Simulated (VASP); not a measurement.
# ReTc (P-6m2) in VASP: relaxation of cell and atoms with PBEsol

Aim: the relaxation of cell and atoms of ReTc with PBEsol.

Everything below comes from runs of VASP 6.6.1. Logs are shortened: lines on timing, memory, paths and dates and some standing lists are left out, and cuts for length are marked.

## Step 1: The cell of the first run

Symmetry: P-6m2, No. 187, hexagonal system. The conventional cell has a = 2.749 Å, b = 2.749 Å, c = 4.440 Å, α = 90.00°, β = 90.00°, γ = 120.00°. Tc (site symmetry -6m2) has 6 Re at 2.73 Å and 6 Tc at 2.75 Å within 3.6 Å. Re (site symmetry -6m2) has 6 Tc at 2.73 Å and 6 Re at 2.75 Å within 3.6 Å.

## Step 2: Relaxation of cell and atoms, PBEsol, target pressure 10 GPa, at which the enthalpy is minimised

Input file INCAR:

```
  PREC = Accurate
  ENCUT = 530
  EDIFF = 1E-7
  ISMEAR = 1
  SIGMA = 0.3
  LREAL = F
  LASPH = T
  NELM = 300
  ALGO = All
  ISIF = 3
  LWAVE = F
  LCHARG = F
  GGA = PS
  IBRION = 2
  NSW = 80
  EDIFFG = -0.05
  PSTRESS = 100.0
  GGA_COMPAT = F
  NELMIN = 4
  ISEARCH = 1
  KPAR = 4
```

Input file KPOINTS:

```
Automatic mesh
0
Gamma
  7 7 4
```

Input file POSCAR:

```
ReTc
1.0
    2.7492990000      0.0000000000      0.0000000000
   -1.3746495000      2.3809627766      0.0000000000
    0.0000000000      0.0000000000      4.4402670000
Tc Re
1 1
Direct
    0.0000000000      0.0000000000      0.0000000000
    0.3333333333      0.6666666667      0.5000000000
```

Potentials or basis: VASP PAW PBE potentials, release 64 (Tc_pv, Re).

Launch:

```
$ cat potpaw_PBE.64/Tc_pv/POTCAR potpaw_PBE.64/Re/POTCAR > POTCAR
$ mpirun -np 4 vasp_std > vasp.out
```

OUTCAR:

```text
PREC = Accurate
   ENCUT = 530
   EDIFF = 1E-7
   ISMEAR = 1
   LREAL = F
   LASPH = T
   NELM = 300
   ISIF = 3
   GGA = PS
   IBRION = 2
   NSW = 80
   EDIFFG = -0.05
   PSTRESS = 100.0
   NELMIN = 4

 ion  position               nearest neighbor table
   1  0.000  0.000  0.000-   2 2.73   2 2.73   2 2.73   2 2.73   2 2.73   2 2.73
   2  0.333  0.667  0.500-   1 2.73   1 2.73   1 2.73   1 2.73   1 2.73   1 2.73

  LATTYP: Found a hexagonal cell.
 ALAT       =     2.7492990000
 C/A-ratio  =     1.6150542375

  Lattice vectors:

 A1 = (   2.7492990000,   0.0000000000,   0.0000000000)
 A2 = (  -1.3746495000,   2.3809627766,   0.0000000000)
 A3 = (   0.0000000000,   0.0000000000,   4.4402670000)

Analysis of symmetry for initial positions (statically):
=====================================================================
 Subroutine PRICEL returns:
 Original cell was already a primitive cell.

 Routine SETGRP: Setting up the symmetry group for a
 hexagonal supercell.

 Subroutine GETGRP returns: Found 12 space group operations
 (whereof 12 operations were pure point group operations)
 out of a pool of 24 trial point group operations.

The static configuration has the point symmetry D_3h.

Analysis of symmetry for dynamics (positions and initial velocities):
=====================================================================
 Subroutine PRICEL returns:
 Original cell was already a primitive cell.

 Routine SETGRP: Setting up the symmetry group for a
 hexagonal supercell.

 Subroutine GETGRP returns: Found 12 space group operations
 (whereof 12 operations were pure point group operations)
 out of a pool of 24 trial point group operations.

The dynamic configuration has the point symmetry D_3h.

 Subroutine INISYM returns: Found 12 space group operations
 (whereof 12 operations are pure point group operations),
 and found     1 'primitive' translations

----------------------------------------------------------------------------------------

                                     Primitive cell

  volume of cell :      29.0659

  direct lattice vectors                    reciprocal lattice vectors
[... 74 lines left out ...]
   NGX,Y,Z   is equivalent  to a cutoff of  14.51, 14.51, 13.48 a.u.
   NGXF,Y,Z  is equivalent  to a cutoff of  29.02, 29.02, 26.96 a.u.
 SYSTEM =  unknown system
   PREC   = accura    normal or accurate (medium, high low for compatibility)
   ISTART =      0    job   : 0-new  1-cont  2-samecut
   ICHARG =      2    charge: 1-file 2-atom 10-const
   ISPIN  =      1    spin polarized calculation?
   LNONCOLLINEAR =      F non collinear calculations
   LSORBIT =      F    spin-orbit coupling
   LASPH  =      T    aspherical Exc in radial PAW
   ENCUT  =  530.0 eV  38.95 Ry    6.24 a.u.   5.16  5.16  8.33*2*pi/ulx,y,z
   NELM   =    300;   NELMIN=  4; NELMDL= -5     # of ELM steps
   EDIFF  = 0.1E-06   stopping-criterion for ELM
   LREAL  =      F    real-space projection
   EDIFFG = -.5E-01   stopping-criterion for IOM
   NSW    =     80    number of steps for IOM
   IBRION =      2    ionic relax: 0-MD 1-quasi-New 2-CG
   NFREE  =      1    steps in history (QN), initial steepest desc. (CG)
   ISIF   =      3    stress and relaxation
   ISYM   =      2    0-nonsym 1-usesym 2-fastsym
   POTIM  = 0.5000    time-step for ionic-motion
   TEBEG  =    0.0;   TEEND  =   0.0 temperature during run
   PSTRESS=  100.0 pullay stress
   NELECT =      20.0000    total number of electrons
   NUPDOWN=      -1.0000    fix difference up-down
   EMIN   =  10.00;   EMAX   =-10.00  energy-range for DOS
   EFERMI =   0.00;   METHOD = LEGACY
   ISMEAR =     1;   SIGMA  =   0.30  broadening in eV -4-tet -1-fermi 0-gaus
   EFERMI_NEDOS =   21; number of points for ismear=-14 and -15
   IALGO  =     58    algorithm
   IMIX   =      4    mixing-type and parameters
     AMIX     =   0.40;   BMIX     =  1.00
     AMIX_MAG =   1.60;   BMIX_MAG =  1.00
  volume/ion in A,a.u.               =      14.53        98.07
  Fermi-wavevector in a.u.,A,eV,Ry     =   1.445296  2.731214 28.420963  2.088882
  Thomas-Fermi vector in A             =   2.563494
   LORBIT       =      0    0 simple, 1 ext, 2 COOP (PROOUT), +10 PAW based schemes
   GGA     = PS    functional components
   LHFCALC =     F    Hartree Fock is set to
   AEXX    =    0.0000 exact exchange contribution
   IVDW    =     0    specifies the selected vdW correction
   LEPSILON=     F    determine dielectric tensor
   LRPA    =     F    only Hartree local field effects (RPA)
 conjugate gradient relaxation of ions
 non-spin polarized calculation
 Methfessel and Paxton  Order N= 1 SIGMA  =   0.30
  energy-cutoff  :      530.00
  volume of cell :       29.07
 maximum number of plane-waves:       821
 NGX is ok and might be reduce to    24
   NGX = 11   NGY = 11   NGZ = 17

--------------------------------------- Ionic step        1  -------------------------------------------

 number of electron      20.0000000 magnetization

 Free energy of the ion-electron system (eV)
  ---------------------------------------------------
  ext. energy  EPLUGINS =         0.00000000
  ---------------------------------------------------
  free energy    TOTEN  =       -24.64772006 eV

  energy without entropy =      -24.62512634  energy(sigma->0) =      -24.64018882

------------------------ aborting loop because EDIFF is reached ----------------------------------------

  FORCE on cell =-STRESS in cart. coord.  units (eV):
  Direction    XX          YY          ZZ          XY          YZ          ZX
  --------------------------------------------------------------------------------------
  -------------------------------------------------------------------------------------
  Total       -1.2987519     -1.2987519     -0.7267165     -0.0000000     -0.0000000      0.0000000
  in kB      -71.5901226    -71.5901226    -40.0582461     -0.0000000     -0.0000000      0.0000000
  external PRESSURE =    -161.0794971 kB  Pullay stress =     100.0000000 kB
[... 215 lines left out ...]
--------------------------------------- Ionic step        7  -------------------------------------------

 number of electron      20.0000000 magnetization

 Free energy of the ion-electron system (eV)
  ---------------------------------------------------
  ext. energy  EPLUGINS =         0.00000000
  ---------------------------------------------------
  free energy    TOTEN  =       -24.63699040 eV

  energy without entropy =      -24.61540874  energy(sigma->0) =      -24.62979651

 E-fermi :  10.6616     XC(G=0): -14.1196

 val. band max:       10.6535839507   @ k =   0.1429   0.0000   0.0000
 cond. band min:      10.6623902636   @ k =   0.4286   0.1429   0.2500
 fundamental gap:      0.0088063130
 Fermi energy:        10.6616370209

 k-point     1 :       0.0000    0.0000    0.0000
  band No.  band energies     occupation
      1     -28.0089      2.00000
      2     -27.4003      2.00000
      3     -27.4003      2.00000
      4       1.5692      2.00000
      5       4.5848      2.00000
      6       8.9175      2.00000
      7       9.0529      2.00000
      8       9.0529      2.00000
      9       9.8504      2.00089
     10       9.8504      2.00089
     11      10.8180      0.23681
     12      10.8180      0.23680
     13      11.7807     -0.00000
     14      13.8859     -0.00000
[... 422 lines left out ...]
  energy  without entropy=      -24.6154113895  energy(sigma->0) =      -24.62979740

  enthalpy is  TOTEN    =       -22.8999564942 eV   P V=        1.7370339073

 reached required accuracy - stopping structural energy minimisation
```

CONTCAR:

```text
ReTc
   1.00000000000000
     2.7011385558568657    0.0000000000000000    0.0000000000000000
    -1.3505692779284328    2.3392546085145152    0.0000000000000000
     0.0000000000000000   -0.0000000000000000    4.4044787870356599
  Tc              Re
     1     1
Direct
     0.0000000000000000    0.0000000000000000    0.0000000000000000
     0.3333333332999970    0.6666666667000030    0.5000000000000000

  0.00000000E+00  0.00000000E+00  0.00000000E+00
  0.00000000E+00  0.00000000E+00  0.00000000E+00
```

Run time: 1.9 min. Hardware: 4 MPI ranks of Intel Xeon Platinum 8375C at 2.90GHz (Ice Lake), shared host; peak memory 0.16 GiB.

Results:

- Free energy: -24.6370 eV
- Relaxed volume: 13.92 Å³/atom
- Relaxed cell: a = 2.701 Å, b = 2.701 Å, c = 4.404 Å, α = 90.00°, β = 90.00°, γ = 120.00°
- Space group after relaxing (to 0.1 Å): P-6m2 (No. 187)
- Energy change on relaxing (the run minimises the enthalpy): +5.4 meV/atom
- Ionic steps: 7
- Pressure after relaxing: 10.1 GPa
- Band gap on the k mesh: zero (bands 10 and 11 overlap by 2.78 eV)

The path:
| step | energy change (eV) | largest force (eV/Å) | pressure (GPa) | volume (Å³) |
| --- | --- | --- | --- | --- |
| 1 | 0.0000 | 0.0000 | -6.11 | 29.07 |
| 2 | 1.5556 | 0.0000 | 115.06 | 23.34 |
| 3 | 0.0062 | 0.0000 | 8.71 | 27.93 |
| 4 | 0.0106 | 0.0000 | 9.82 | 27.85 |
| 5 | 0.0120 | 0.0000 | 10.16 | 27.83 |
| 6 | 0.0109 | 0.0000 | 10.08 | 27.83 |
| 7 | 0.0107 | 0.0000 | 10.09 | 27.83 |

Final structure:
```xyz
2
Lattice="2.7011 0.0000 0.0000 -1.3506 2.3393 0.0000 0.0000 0.0000 4.4045" Properties=species:S:1:pos:R:3 pbc="T T T"
Tc    0.0000    0.0000    0.0000
Re    0.0000    1.5595    2.2022
```

Levels at points of the mesh, in eV from the Fermi level:
```csv
k point,band 8,band 9,band 10,band 11,band 12,band 13
"(0.00, 0.00, 0.00)",-1.61,-0.81,-0.81,0.16,0.16,1.12
"(0.00, 0.00, 0.50)",-1.74,-1.74,-1.69,-1.69,2.08,2.08
```

Caveat: the k points lie up to 0.38 Å⁻¹ apart in the final cell, too coarse for converged energies and pressures of a metal; the cell is relaxed towards a set pressure, so the run minimises the enthalpy, not the energy; the PAW data sets were made with another functional, which shifts forces and pressure a little; spin-orbit coupling is left out, which moves the levels of the heavy elements.
